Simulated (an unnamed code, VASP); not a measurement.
# ZrV2 in two plane-wave programs, part 2 of 2

Aim: how closely do two programs agree when they are given the same cell, functional and k mesh? The two relaxations start from unlike cells of this crystal (the structure described is the unnamed code's start), so only their ends are compared.

VASP 6.6.1 and the unnamed code.

So far: The structure; the unnamed code: relaxation of cell and atoms, PBE; VASP: relaxation of cell and atoms, PBE.

### Step 3. VASP: relaxation of cell and atoms, PBE (continued)

Level of this step: PBE, no spin polarisation; plane waves and PAW (Zr_sv, V_sv) (VASP).

Numbers of over 12 decimals in the logs are rounded to 6 here.

Parts of OUTCAR (step 3):

```text
ion  position               nearest neighbor table
   1  0.000  0.000  0.000-   3 3.05   5 3.05   6 3.05   3 3.05   4 3.05   5 3.05   3 3.05   4 3.05
                             6 3.05   4 3.05   5 3.05   6 3.05   2 3.18   2 3.18   2 3.18   2 3.18
   2  0.250  0.250  0.250-   4 3.05   5 3.05   6 3.05   3 3.05   4 3.05   6 3.05   3 3.05   4 3.05
                             5 3.05   3 3.05   5 3.05   6 3.05   1 3.18   1 3.18   1 3.18   1 3.18
   3  0.625  0.625  0.625-   4 2.60   5 2.60   6 2.60   5 2.60   6 2.60   4 2.60   1 3.05   2 3.05
                             1 3.05   2 3.05   1 3.05   2 3.05
   4  0.125  0.625  0.625-   3 2.60   5 2.60   6 2.60   3 2.60   5 2.60   6 2.60   2 3.05   1 3.05
                             1 3.05   2 3.05   2 3.05   1 3.05
   5  0.625  0.625  0.125-   3 2.60   3 2.60   4 2.60   6 2.60   6 2.60   4 2.60   1 3.05   2 3.05
                             1 3.05   2 3.05   1 3.05   2 3.05
   6  0.625  0.125  0.625-   3 2.60   5 2.60   3 2.60   4 2.60   5 2.60   4 2.60   2 3.05   1 3.05
                             2 3.05   2 3.05   1 3.05   1 3.05

  LATTYP: Found a face centered cubic cell.
 ALAT       =     7.3552807640

 Subroutine GETGRP returns: Found 48 space group operations
 (whereof 24 operations were pure point group operations)

The static configuration has the point symmetry T_d .
 The point group associated with its full space group is O_h .

 Found     29 irreducible k-points:

   k-points           NKPTS =     29   k-points in BZ     NKDIM =     29   number of bands    NBANDS=     47

   dimension x,y,z NGX =    40 NGY =   40 NGZ =   40
   dimension x,y,z NGXF=    80 NGYF=   80 NGZF=   80

   ENCUT  =  500.0 eV  36.75 Ry    6.06 a.u.   9.48  9.48  9.48*2*pi/ulx,y,z

   NELECT =      76.0000    total number of electrons

 k-points in reciprocal lattice and weights: Automatic mesh
   0.00000000  0.00000000  0.00000000       0.002
   0.12500000  0.00000000  0.00000000       0.016
   0.25000000  0.00000000  0.00000000       0.016
   0.37500000  0.00000000  0.00000000       0.016
   0.50000000  0.00000000  0.00000000       0.008
   0.12500000  0.12500000  0.00000000       0.012
   0.25000000  0.12500000  0.00000000       0.047
   0.37500000  0.12500000  0.00000000       0.047
   0.50000000  0.12500000  0.00000000       0.047
[...]
-0.37500000  0.50000000  0.12500000       0.023
  -0.25000000  0.50000000  0.25000000       0.012

 average (electrostatic) potential at core
       1 -73.5586       2 -73.5586       3 -70.5609       4 -70.5609       5 -70.5609
       6 -70.5609

 E-fermi :   9.1764

 k-point     1 :       0.0000    0.0000    0.0000
  band No.  band energies     occupation
    ...
     32       7.9810      2.00000
     33       8.5195      2.00000
     34       8.5195      2.00000
     35       8.6716      2.00000
     36       8.6716      2.00000
     37       9.5773      0.00000
     38       9.5773      0.00000
     39       9.5773      0.00000
     40      10.6871      0.00000
     41      10.6871      0.00000
    ...

 k-point     2 :       0.1250    0.0000    0.0000
  band No.  band energies     occupation
    ...
     32       7.9961      2.00000
     33       8.5575      2.00000
     34       8.5575      2.00000
     35       8.7843      2.00000
     36       8.7843      2.00000
     37       9.4190      0.00060
     38       9.4896      0.00001
     39       9.4896      0.00001
     40      10.6737      0.00000
     41      10.6984      0.00000
    ...

 k-point     3 :       0.2500    0.0000    0.0000
  band No.  band energies     occupation
    ...
     33       8.6463      2.00000
     34       8.6463      2.00000
     35       8.8969      1.99992
     36       8.8969      1.99992
     37       9.0589      1.90339
     38       9.3832      0.00344
     39       9.3832      0.00344
     40      10.3814      0.00000
     41      10.7341      0.00000
     42      10.7341      0.00000
    ...

  Total        0.0024623      0.0024623      0.0024623     -0.0000000     -0.0000000      0.0000000
  in kB        0.0396734      0.0396734      0.0396734     -0.0000000     -0.0000000      0.0000000
  external PRESSURE =       0.0396734 kB  Pullay stress =       0.0000000 kB

  energy-cutoff  :      500.00
  volume of cell :       99.44
      direct lattice vectors                 reciprocal lattice vectors
     0.000000000  3.677125851  3.677125851    -0.135975765  0.135975765  0.135975765
     3.677125851  0.000000000  3.677125851     0.135975765 -0.135975765  0.135975765
     3.677125851  3.677125851  0.000000000     0.135975765  0.135975765 -0.135975765

 POSITION                                       TOTAL-FORCE (eV/Angst)
 -----------------------------------------------------------------------------------
      0.00000      0.00000      0.00000         0.000000      0.000000      0.000000
      1.83856      1.83856      1.83856        -0.000000     -0.000000     -0.000000
      4.59641      4.59641      4.59641         0.000000     -0.000000      0.000000
      4.59641      2.75784      2.75784         0.000000     -0.000000      0.000000
      2.75784      2.75784      4.59641         0.000000     -0.000000      0.000000
      2.75784      4.59641      2.75784         0.000000     -0.000000      0.000000
 -----------------------------------------------------------------------------------
    total drift:                                0.000000      0.000000      0.000000

  FREE ENERGIE OF THE ION-ELECTRON SYSTEM (eV)
  ---------------------------------------------------
  free  energy   TOTEN  =       -52.7720267045 eV

  energy  without entropy=      -52.7101939882  energy(sigma->0) =      -52.74111035

 reached required accuracy - stopping structural energy minimisation

 total charge
# of ion       s       p       d       tot
------------------------------------------
    1        2.224   5.974   1.657   9.855
    2        2.224   5.974   1.657   9.855
    3        2.354   6.184   3.095  11.633
    4        2.354   6.184   3.095  11.633
    5        2.354   6.184   3.095  11.633
    6        2.354   6.184   3.095  11.633
--------------------------------------------------
tot         13.863  36.684  15.696  66.243

[... 3 further parts left out ...]
```

CONTCAR:

```
ZrV2
   1.00000000000000
     0.0000000000000000    3.6771258513896190    3.6771258513896190
     3.6771258513896190    0.0000000000000000    3.6771258513896190
     3.6771258513896190    3.6771258513896190    0.0000000000000000
  Zr              V
     2     4
Direct
     0.0000000000000000    0.0000000000000000    0.0000000000000000
     0.2500000000000000    0.2500000000000000    0.2500000000000000
     0.6250000000000000    0.6250000000000000    0.6250000000000000
     0.1250000000000000    0.6250000000000000    0.6250000000000000
     0.6250000000000000    0.6250000000000000    0.1250000000000000
     0.6250000000000000    0.1250000000000000    0.6250000000000000
```

This run has no spin polarisation, so a moment on V, if there is one, isn't seen.

### Step 4. Differences

Known differences besides the potentials themselves: the cutoff is 420 eV in the unnamed code and 500 eV in VASP; the unnamed code adds a Pulay correction to the stress that steers its cell, VASP none. Total energies have different zeros and are not compared.

The two programs side by side:

```
                                         quantity  unnamed  VASP  difference
                                      volume (Å³)   99.39  99.44     -0.05 %
edge a after relaxation, in the typed setting (Å)   5.199  5.200     -0.02 %
```

### Step 5. Outcome

| Quantity | Value |
| --- | --- |
| difference in volume (relaxation of cell and atoms, PBE) | -0.046 % |

**Reading.** The difference in volume is -0.046 % (relaxation of cell and atoms, PBE), within the 1.2 % picked in this series as the mark of a large difference, as far as the stopping tolerances let one tell. Such differences can come from data sets, numerical settings and the points named under the comparisons, not from the functional's error against experiment.

What the underlying runs cost (cell relaxation, PBE, ZrV2, 6 atoms, k-mesh 8×8×8), on shared hosts:

| program | cutoff | hardware | wall time |
| --- | --- | --- | --- |
| VASP | 500 eV | 2 MPI ranks of AMD EPYC 9R45 (Zen 5) | not given |
| unnamed code | 420 eV | 8 threads of Arm Neoverse V2 | 5.9 s |

[Lines on the potential files, build, host, timing and source positions are cut from VASP's logs without a mark.]

[Logs are printed without paths, hosts, clocks, repeated set-up lines and the standing remarks that a program may print on its own settings, such as how far it seeks lower states.]

[Hosts, paths, dates, database ids (printed as entryN), source tags and the programs' standing remarks are cut or masked in the printed files.]

[VASP runs that did not converge can be left out without a line of their own.]
